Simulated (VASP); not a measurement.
# NbN with LDA: from relaxation to properties, part 2 of 6

What structure does NbN take at this level, and what are its properties? The start is a cell from a database of measured crystal structures.

VASP 6.6.1; LDA; plane waves and PAW (Nb_sv, N).

Still holding for the runs below: The k-mesh is coarse for a metal.

So far. Step 2 (Relaxing cell and atoms (LDA)): It ends with forces that vanish by symmetry and a pressure of -0.02 GPa. The volume lies -2.8 % from that of the database's start, which holds the thermal and zero-point expansion of its experiment.

### Step 3. Second relaxation

A relaxation keeps the plane waves of the cell it began with, so it is repeated from the new cell, on a basis made for it. The mesh changes with the cell too.

File INCAR:

```
SYSTEM = NbN
PREC = Accurate
ENCUT = 520
EDIFF = 1E-06
NELM = 100
ISMEAR = 0
SIGMA = 0.05
LREAL = .FALSE.
ALGO = Normal
GGA = CA
NBANDS = 24
LASPH = .TRUE.
LORBIT = 11
LWAVE = .FALSE.
LCHARG = .FALSE.
KPAR = 4
IBRION = 2
NSW = 60
ISIF = 3
EDIFFG = -0.01
```

File POSCAR:

```
NbN
1.0
    2.9466393320      0.0000000000      0.0000000000
   -1.4733196660      2.5518645173      0.0000000000
    0.0000000000      0.0000000000      5.4598904366
Nb N
2 2
Direct
    0.3333333333      0.6666666667      0.2500000000
    0.6666666667      0.3333333333      0.7500000000
    0.0000000000      0.0000000000      0.0000000000
    0.0000000000      0.0000000000      0.5000000000
```

File KPOINTS:

```
Automatic mesh
0
Gamma
8 8 4
0 0 0
```

The projector-augmented-wave data sets are Nb_sv and N (LDA family, release 64).

The run is started by

```sh
$ mpirun -np 4 vasp_std
```

The log of the run:

```text
[... set-up lines as in an earlier step ...]
 entering main loop
       N       E                     dE             d eps       ncg     rms          rms(c)
DAV:   1     0.434567045798E+03    0.43457E+03   -0.20013E+04  1440   0.162E+03
DAV:   2    -0.141348834905E+02   -0.44870E+03   -0.43633E+03  1776   0.660E+02
DAV:   3    -0.507477775805E+02   -0.36613E+02   -0.35682E+02  2664   0.149E+02
DAV:   4    -0.525473647100E+02   -0.17996E+01   -0.17906E+01  2208   0.262E+01
DAV:   5    -0.526350488483E+02   -0.87684E-01   -0.87630E-01  2464   0.584E+00    0.183E+01
DAV:   6    -0.465081896202E+02    0.61269E+01   -0.36036E+01  2232   0.409E+01    0.638E+00
DAV:   7    -0.463408650052E+02    0.16732E+00   -0.26612E+00  2728   0.115E+01    0.402E+00
DAV:   8    -0.463099727400E+02    0.30892E-01   -0.26067E-01  2016   0.342E+00    0.905E-01
DAV:   9    -0.463061446798E+02    0.38281E-02   -0.49653E-02  2576   0.170E+00    0.397E-01
DAV:  10    -0.463062908837E+02   -0.14620E-03   -0.50817E-03  2264   0.735E-01    0.125E-01
DAV:  11    -0.463062314066E+02    0.59477E-04   -0.55905E-04  2168   0.232E-01    0.411E-02
DAV:  12    -0.463062293884E+02    0.20183E-05   -0.20141E-05  2312   0.432E-02    0.132E-02
DAV:  13    -0.463062293314E+02    0.56962E-07   -0.25809E-06  1504   0.234E-02
   1 F= -.46306229E+02 E0= -.46306169E+02  d E =-.463062E+02
 curvature:   0.00 expect dE= 0.000E+00 dE for cont linesearch  0.000E+00
 trial: gam= 0.00000 g(F)=  0.135E-46 g(S)=  0.103E-02 ort = 0.000E+00 (trialstep = 0.100E+01)
 search vector abs. value=  0.103E-02
 bond charge predicted
       N       E                     dE             d eps       ncg     rms          rms(c)
DAV:   1    -0.463080941828E+02   -0.18648E-02   -0.14813E-01  1744   0.367E+00    0.274E-01
DAV:   2    -0.463069396839E+02    0.11545E-02   -0.72222E-03  1760   0.772E-01    0.151E-01
DAV:   3    -0.463063537317E+02    0.58595E-03   -0.20218E-03  2296   0.366E-01    0.259E-02
DAV:   4    -0.463063531196E+02    0.61218E-06   -0.84448E-05  1856   0.907E-02    0.139E-02
DAV:   5    -0.463063522322E+02    0.88740E-06   -0.54114E-06  2008   0.215E-02
   2 F= -.46306352E+02 E0= -.46306301E+02  d E =-.122901E-03
 trial-energy change:   -0.000123  1 .order   -0.000174   -0.001028    0.000680
 step:   0.5575(harm=  0.6020)  dis= 0.00000  next Energy=   -46.306507 (dE=-0.278E-03)
 bond charge predicted
       N       E                     dE             d eps       ncg     rms          rms(c)
DAV:   1    -0.463068799785E+02   -0.52686E-03   -0.28888E-02  1728   0.162E+00    0.121E-01
DAV:   2    -0.463066574334E+02    0.22255E-03   -0.14280E-03  1712   0.344E-01    0.669E-02
DAV:   3    -0.463065432177E+02    0.11422E-03   -0.41413E-04  2320   0.167E-01    0.123E-02
DAV:   4    -0.463065427907E+02    0.42696E-06   -0.17432E-05  1816   0.416E-02    0.644E-03
DAV:   5    -0.463065425741E+02    0.21663E-06   -0.79630E-07  1256   0.100E-02
   3 F= -.46306543E+02 E0= -.46306487E+02  d E =-.313243E-03
 curvature:  -0.30 expect dE=-0.288E-05 dE for cont linesearch -0.282E-05
 trial: gam=-0.08668 g(F)=  0.213E-47 g(S)=  0.968E-05 ort = 0.988E-04 (trialstep = 0.912E+00)
 search vector abs. value=  0.275E-06
 reached required accuracy - stopping structural energy minimisation
```

Elapsed: 19 s, on 4 MPI ranks of AMD EPYC 7R43, shared host; peak memory 0.5 GiB.

OUTCAR, selected parts (step 3):

```text
  LATTYP: Found a hexagonal cell.
 ALAT       =     2.9466393320
 C/A-ratio  =     1.8529211829

 Found     30 irreducible k-points:

   k-points           NKPTS =     30   k-points in BZ     NKDIM =     30   number of bands    NBANDS=     24

   ENCUT  =  520.0 eV  38.22 Ry    6.18 a.u.   5.48  5.48 10.15*2*pi/ulx,y,z

   NELECT =      36.0000    total number of electrons

 E-fermi :  14.0111

 k-point     1 :       0.0000    0.0000    0.0000
  band No.  band energies     occupation
    ...
     15       9.6767      2.00000
     16      10.9593      2.00000
     17      11.1659      2.00000
     18      12.8080      2.00000
     19      12.8080      2.00000
     20      14.1789      0.00000
     21      14.1789      0.00000
     22      14.6277      0.00000
     23      16.6718      0.00000
     24      17.6228      0.00000

 k-point     2 :       0.1250    0.0000    0.0000
  band No.  band energies     occupation
    ...
     15       9.2057      2.00000
     16      10.6738      2.00000
     17      11.3743      2.00000
     18      11.8409      2.00000
     19      13.2995      2.00000
     20      14.6975      0.00000
     21      15.4014      0.00000
     22      15.6610      0.00000
     23      17.0120      0.00000
     24      17.5345      0.00000

  Total       -0.0142874     -0.0142874      0.0198513     -0.0000000      0.0000000      0.0000000
  in kB       -0.5576419     -0.5576419      0.7748050     -0.0000000      0.0000000      0.0000000
  external PRESSURE =      -0.1134929 kB  Pullay stress =       0.0000000 kB

  energy-cutoff  :      520.00
  volume of cell :       41.05
      direct lattice vectors                 reciprocal lattice vectors
     2.944144892 -0.000000000  0.000000000     0.339657196  0.196101174 -0.000000000
    -1.472072446  2.549704269  0.000000000     0.000000000  0.392202348 -0.000000000
     0.000000000  0.000000000  5.468386359    -0.000000000 -0.000000000  0.182869303

 POSITION                                       TOTAL-FORCE (eV/Angst)
 -----------------------------------------------------------------------------------
     -0.00000      1.69980      1.36710        -0.000000      0.000000      0.000000
      1.47207      0.84990      4.10129        -0.000000      0.000000      0.000000
      0.00000      0.00000      5.46839         0.000000     -0.000000      0.000000
      0.00000      0.00000      2.73419         0.000000     -0.000000      0.000000
 -----------------------------------------------------------------------------------
    total drift:                               -0.000000      0.000000     -0.000000

  FREE ENERGIE OF THE ION-ELECTRON SYSTEM (eV)
  ---------------------------------------------------
  free  energy   TOTEN  =       -46.3065425741 eV

  energy  without entropy=      -46.3064317721  energy(sigma->0) =      -46.30648717

 total charge
# of ion       s       p       d       tot
------------------------------------------
    1        2.161   6.078   2.503  10.742
    2        2.161   6.078   2.503  10.742
    3        1.223   2.512   0.000   3.734
    4        1.223   2.512   0.000   3.734
--------------------------------------------------
tot          6.768  17.178   5.006  28.953

[... 4 parts as in an earlier step ...]

[... 7 further parts left out ...]
```

CONTCAR:

```
NbN
   1.00000000000000
     2.9441448920901419   -0.0000000000000000    0.0000000000000000
    -1.4720724460450709    2.5497042689698550    0.0000000000000000
     0.0000000000000000    0.0000000000000000    5.4683863588757911
  Nb              N
     2     2
Direct
     0.3333333332999970    0.6666666667000030    0.2500000000000000
     0.6666666667000030    0.3333333332999970    0.7500000000000000
     0.0000000000000000    0.0000000000000000    1.0000000000000000
     0.0000000000000000    0.0000000000000000    0.5000000000000000
```

The steps of the relaxation:

```tsv
step	energy less that of the first step (eV)	largest force (eV/Å)	pressure (GPa)	volume (Å³)
1	0.0000	0.0000	-0.03	41.06
2	-0.0001	0.0000	0.01	41.04
3	-0.0003	0.0000	-0.01	41.05
```

```tsv
conventional cell, symmetrised	before	after	change
a (Å)	2.947	2.944	-0.1 %
b (Å)	2.947	2.944	-0.1 %
c (Å)	5.460	5.468	+0.2 %
volume (Å³/atom)	10.26	10.26	-0.0 %
```

The relaxed structure:

```xyz
4
Lattice="2.9441 0.0000 0.0000 -1.4721 2.5497 0.0000 0.0000 0.0000 5.4684" Properties=species:S:1:pos:R:3 pbc="T T T"
Nb    0.0000    1.6998    1.3671
Nb    1.4721    0.8499    4.1013
N     0.0000    0.0000    0.0000
N     0.0000    0.0000    2.7342
```

This step gave:

| Quantity | Value |
| --- | --- |
| irreducible k-points | 30 |
| free energy (TOTEN) | -46.31 eV |
| energy at zero smearing | -46.31 eV |
| Fermi energy | 14.01 eV |
| pressure | -0.01135 GPa |
| SCF cycles over all ionic steps | 23 |

It ends with forces that vanish by symmetry and a pressure of -0.01 GPa. The volume moved by only 0.01 %, so the volume is settled.

### Step 4. Single point with fields (LDA)

A single point on the relaxed cell gives a clean self-consistent state, with density, ELF and potential written out.

INCAR, as its differences from that of step 3:

```diff
@@ -14,7 +14,5 @@
 LWAVE = .FALSE.
-LCHARG = .FALSE.
-KPAR = 4
-IBRION = 2
-NSW = 60
-ISIF = 3
-EDIFFG = -0.01
+LCHARG = .TRUE.
+ISIF = 2
+LELF = .TRUE.
+LVHAR = .TRUE.
```

File POSCAR:

```
NbN
1.0
    2.9441448921      0.0000000000      0.0000000000
   -1.4720724460      2.5497042690      0.0000000000
    0.0000000000      0.0000000000      5.4683863589
Nb N
2 2
Direct
    0.3333333333      0.6666666667      0.2500000000
    0.6666666667      0.3333333333      0.7500000000
    0.0000000000      0.0000000000      0.0000000000
    0.0000000000      0.0000000000      0.5000000000
```

KPOINTS is that of step 3.

The run is started by

```sh
$ mpirun -np 4 vasp_std
```

The log of the run:

```text
[banner, memory and clock lines left out]
running    4 mpi-ranks, on    1 nodes
 distrk:  each k-point on    4 cores,    1 groups
 distr:  one band on    1 cores,    4 groups

 POSCAR found type information on POSCAR NbN
 POSCAR found :  2 types and       4 ions
 LDA part: xc-table for (Slater(with rela. corr.)+CA(PZ))
 , standard interpolation
 POSCAR, INCAR and KPOINTS ok, starting setup
 FFT: planning ... GRIDC
 FFT: planning ... GRID_SOFT
 FFT: planning ... GRID
 WAVECAR not read
 entering main loop
       N       E                     dE             d eps       ncg     rms          rms(c)
DAV:   1     0.440772221301E+03    0.44077E+03   -0.20051E+04  1440   0.161E+03
DAV:   2    -0.100564472517E+02   -0.45083E+03   -0.43799E+03  1736   0.657E+02
DAV:   3    -0.507068617103E+02   -0.40650E+02   -0.40011E+02  2704   0.153E+02
DAV:   4    -0.525155401842E+02   -0.18087E+01   -0.18057E+01  2144   0.270E+01
DAV:   5    -0.526285341601E+02   -0.11299E+00   -0.11295E+00  2512   0.665E+00    0.183E+01
DAV:   6    -0.465145605124E+02    0.61140E+01   -0.36006E+01  2232   0.408E+01    0.640E+00
DAV:   7    -0.463392138897E+02    0.17535E+00   -0.26204E+00  2760   0.115E+01    0.401E+00
DAV:   8    -0.463102331426E+02    0.28981E-01   -0.28212E-01  1992   0.353E+00    0.894E-01
DAV:   9    -0.463065114914E+02    0.37217E-02   -0.46301E-02  2584   0.165E+00    0.395E-01
DAV:  10    -0.463066305806E+02   -0.11909E-03   -0.56145E-03  2256   0.762E-01    0.113E-01
DAV:  11    -0.463065708410E+02    0.59740E-04   -0.50879E-04  2152   0.236E-01    0.397E-02
DAV:  12    -0.463065691392E+02    0.17018E-05   -0.20237E-05  2248   0.422E-02    0.137E-02
DAV:  13    -0.463065692247E+02   -0.85479E-07   -0.18650E-06  1472   0.202E-02
   1 F= -.46306569E+02 E0= -.46306514E+02  d E =-.110624E-03
```

Elapsed: 12 s, on 4 MPI ranks; peak memory 0.34 GiB; 44 s of CPU time.

OUTCAR, selected parts (step 4):

```text
  LATTYP: Found a hexagonal cell.
 ALAT       =     2.9441448921
 C/A-ratio  =     1.8573767798

 Found     30 irreducible k-points:

   ENCUT  =  520.0 eV  38.22 Ry    6.18 a.u.   5.47  5.47 10.17*2*pi/ulx,y,z

   NELECT =      36.0000    total number of electrons

 E-fermi :  14.0110

 k-point     1 :       0.0000    0.0000    0.0000
  band No.  band energies     occupation
    ...
     15       9.6767      2.00000
     16      10.9592      2.00000
     17      11.1659      2.00000
     18      12.8080      2.00000
     19      12.8080      2.00000
     20      14.1787      0.00000
     21      14.1787      0.00000
     22      14.6276      0.00000
     23      16.6720      0.00000
     24      17.6230      0.00000

 k-point     2 :       0.1250    0.0000    0.0000
  band No.  band energies     occupation
    ...
     15       9.2056      2.00000
     16      10.6737      2.00000
     17      11.3742      2.00000
     18      11.8409      2.00000
     19      13.2994      2.00000
     20      14.6974      0.00000
     21      15.4012      0.00000
     22      15.6608      0.00000
     23      17.0121      0.00000
     24      17.5386      0.00000

  Total       -0.0073278     -0.0073278      0.0254216     -0.0000000      0.0000000      0.0000000
  in kB       -0.2860060     -0.2860060      0.9922158     -0.0000000      0.0000000      0.0000000
  external PRESSURE =       0.1400679 kB  Pullay stress =       0.0000000 kB

  energy-cutoff  :      520.00
  volume of cell :       41.05
      direct lattice vectors                 reciprocal lattice vectors
     2.944144892  0.000000000  0.000000000     0.339657196  0.196101174  0.000000000
    -1.472072446  2.549704269  0.000000000     0.000000000  0.392202348  0.000000000
     0.000000000  0.000000000  5.468386359     0.000000000  0.000000000  0.182869303

 POSITION                                       TOTAL-FORCE (eV/Angst)
 -----------------------------------------------------------------------------------
     -0.00000      1.69980      1.36710        -0.000000      0.000000      0.000000
      1.47207      0.84990      4.10129         0.000000     -0.000000      0.000000
      0.00000      0.00000      0.00000         0.000000      0.000000      0.000000
      0.00000      0.00000      2.73419         0.000000      0.000000      0.000000
 -----------------------------------------------------------------------------------
    total drift:                               -0.000000      0.000000     -0.000000

  FREE ENERGIE OF THE ION-ELECTRON SYSTEM (eV)
  ---------------------------------------------------
  free  energy   TOTEN  =       -46.3065692247 eV

  energy  without entropy=      -46.3064586010  energy(sigma->0) =      -46.30651391

[... 7 parts as in an earlier step ...]

[... 5 further parts left out ...]
```

Numbers from this step:

| Quantity | Value |
| --- | --- |
| SCF cycles | 13 |
| pressure | 0.01401 GPa |

Valence electrons inside each PAW sphere by angular momentum. Sphere charges, by row:

```tsv
atom	s (e)	p (e)	d (e)	tot (e)
Nb1	2.161	6.078	2.503	10.74
Nb2	2.161	6.078	2.503	10.74
N3	1.223	2.512	0	3.734
N4	1.223	2.512	0	3.734
```

ELF in the ac plane at fractional y = 0.000, with atoms of N within 0.2 Å of it. It is the smooth field of the valence electrons, not physical close to the nuclei.

Ten even steps from '0' (0.05) to '9' (0.81):
```
258996211269985
889974100147998
999852000025899
987521111112578
554212344321245
221113566531112
110114677641101
221113566531112
554212344321245
987521111112578
999852000025899
889974100147998
258996211269985
027996311369972
258996211269985
889974100147998
999852000025899
987521111112578
554212344321245
221113566531112
110114677641101
221113566531112
554212344321245
987521111112578
999852000025899
889974100147998
258996211269985
027996311369972
```
Columns run along a (2.9 Å), rows up along c (5.5 Å). Atoms in or near the plane, at fractional coordinates: N at (0.00, 0.00), N at (0.00, 0.50).

Electrostatic potential energy in the ac plane at fractional y = 0.000, with atoms of N within 0.2 Å of it. With pseudopotentials it is smooth inside the atoms' cores, unlike the true potential.

Ten even steps from '_' (-53 eV) to '@' (-1 eV):
```
..____**@@@@@@@@@@@@@@@@**____
____==%%@@@@@@@@@@@@@@@@%%==__
++**%%@@@@@@@@@@@@@@@@@@@@%%**
@@@@@@@@@@%%%%####%%%%@@@@@@@@
@@@@@@@@@@##**++++**##@@@@@@@@
@@@@@@@@%%**++====++**%%@@@@@@
@@@@@@@@%%**==----==**%%@@@@@@
@@@@@@@@%%**++====++**%%@@@@@@
@@@@@@@@@@##**++++**##@@@@@@@@
@@@@@@@@@@%%%%####%%%%@@@@@@@@
++**%%@@@@@@@@@@@@@@@@@@@@%%**
____==%%@@@@@@@@@@@@@@@@%%==__
..____**@@@@@@@@@@@@@@@@**____
--..__++@@@@@@@@@@@@@@@@++__..
..____**@@@@@@@@@@@@@@@@**____
____==%%@@@@@@@@@@@@@@@@%%==__
++**%%@@@@@@@@@@@@@@@@@@@@%%**
@@@@@@@@@@%%%%####%%%%@@@@@@@@
@@@@@@@@@@##**++++**##@@@@@@@@
@@@@@@@@%%**++====++**%%@@@@@@
@@@@@@@@%%**==----==**%%@@@@@@
@@@@@@@@%%**++====++**%%@@@@@@
@@@@@@@@@@##**++++**##@@@@@@@@
@@@@@@@@@@%%%%####%%%%@@@@@@@@
++**%%@@@@@@@@@@@@@@@@@@@@%%**
____==%%@@@@@@@@@@@@@@@@%%==__
..____**@@@@@@@@@@@@@@@@**____
--..__++@@@@@@@@@@@@@@@@++__..
```
Columns run along a (2.9 Å; values clipped at the 3rd and 97th percentile), rows up along c (5.5 Å). Atoms in or near the plane, at fractional coordinates: N at (0.00, 0.00), N at (0.00, 0.50).

Valence density in the ac plane at fractional y = 0.000, with atoms of N within 0.2 Å of it. It is the smooth field of the valence electrons, not physical close to the nuclei.

Values in e/Å³, 24 rows by 15 columns, each cell a mean:
```
3.6 3.4 2.6 1.5 0.8 0.4 0.3 0.2 0.2 0.3 0.4 0.8 1.5 2.6 3.4
2.7 2.4 1.7 1.0 0.6 0.4 0.3 0.2 0.2 0.3 0.4 0.6 1.0 1.7 2.4
1.4 1.2 1.0 0.7 0.5 0.4 0.4 0.4 0.4 0.4 0.4 0.5 0.7 1.0 1.2
0.6 0.6 0.5 0.5 0.4 0.5 0.6 0.6 0.6 0.6 0.5 0.4 0.5 0.5 0.6
0.3 0.3 0.3 0.4 0.4 0.6 0.8 1.0 1.0 0.8 0.6 0.4 0.4 0.3 0.3
0.3 0.3 0.3 0.3 0.5 0.7 1.0 1.2 1.2 1.0 0.7 0.5 0.3 0.3 0.3
0.3 0.3 0.3 0.3 0.4 0.6 0.9 1.1 1.1 0.9 0.6 0.4 0.3 0.3 0.3
0.6 0.6 0.5 0.4 0.4 0.5 0.6 0.7 0.7 0.6 0.5 0.4 0.4 0.5 0.6
1.2 1.1 0.9 0.6 0.5 0.4 0.4 0.4 0.4 0.4 0.4 0.5 0.6 0.9 1.1
2.5 2.2 1.6 1.0 0.6 0.4 0.3 0.3 0.3 0.3 0.4 0.6 1.0 1.6 2.2
3.5 3.3 2.5 1.4 0.7 0.4 0.3 0.2 0.2 0.3 0.4 0.7 1.4 2.5 3.3
3.5 3.6 2.9 1.7 0.8 0.4 0.3 0.2 0.2 0.3 0.4 0.8 1.7 2.9 3.6
3.6 3.4 2.6 1.5 0.8 0.4 0.3 0.2 0.2 0.3 0.4 0.8 1.5 2.6 3.4
2.7 2.4 1.7 1.0 0.6 0.4 0.3 0.2 0.2 0.3 0.4 0.6 1.0 1.7 2.4
1.4 1.2 1.0 0.7 0.5 0.4 0.4 0.4 0.4 0.4 0.4 0.5 0.7 1.0 1.2
0.6 0.6 0.5 0.5 0.4 0.5 0.6 0.6 0.6 0.6 0.5 0.4 0.5 0.5 0.6
0.3 0.3 0.3 0.4 0.4 0.6 0.8 1.0 1.0 0.8 0.6 0.4 0.4 0.3 0.3
0.3 0.3 0.3 0.3 0.5 0.7 1.0 1.2 1.2 1.0 0.7 0.5 0.3 0.3 0.3
0.3 0.3 0.3 0.3 0.4 0.6 0.9 1.1 1.1 0.9 0.6 0.4 0.3 0.3 0.3
0.6 0.6 0.5 0.4 0.4 0.5 0.6 0.7 0.7 0.6 0.5 0.4 0.4 0.5 0.6
1.2 1.1 0.9 0.6 0.5 0.4 0.4 0.4 0.4 0.4 0.4 0.5 0.6 0.9 1.1
2.5 2.2 1.6 1.0 0.6 0.4 0.3 0.3 0.3 0.3 0.4 0.6 1.0 1.6 2.2
3.5 3.3 2.5 1.4 0.7 0.4 0.3 0.2 0.2 0.3 0.4 0.7 1.4 2.5 3.3
3.5 3.6 2.9 1.7 0.8 0.4 0.3 0.2 0.2 0.3 0.4 0.8 1.7 2.9 3.6
```
Columns run along a (2.9 Å), rows up along c (5.5 Å). Atoms in or near the plane, at fractional coordinates: N at (0.00, 0.00), N at (0.00, 0.50).

In this run the pressure is 0.01 GPa, small enough to go on.

[end of part 2 of 6]

[Lines on the potential files, build, host, timing and source positions are cut from VASP's logs without a mark.]

[Logs are printed without paths, hosts, clocks, repeated set-up lines and the standing remarks that a program may print on its own settings, such as how far it seeks lower states.]

[Hosts, paths, dates, database ids (printed as entryN), source tags and the programs' standing remarks are cut or masked in the printed files.]

[A measured line is paired with the nearest computed mode of its activity, which favours agreement.]

[In band tables of VASP the shares of atoms and orbitals are scaled to a sum of 1 inside the atoms' spheres.]
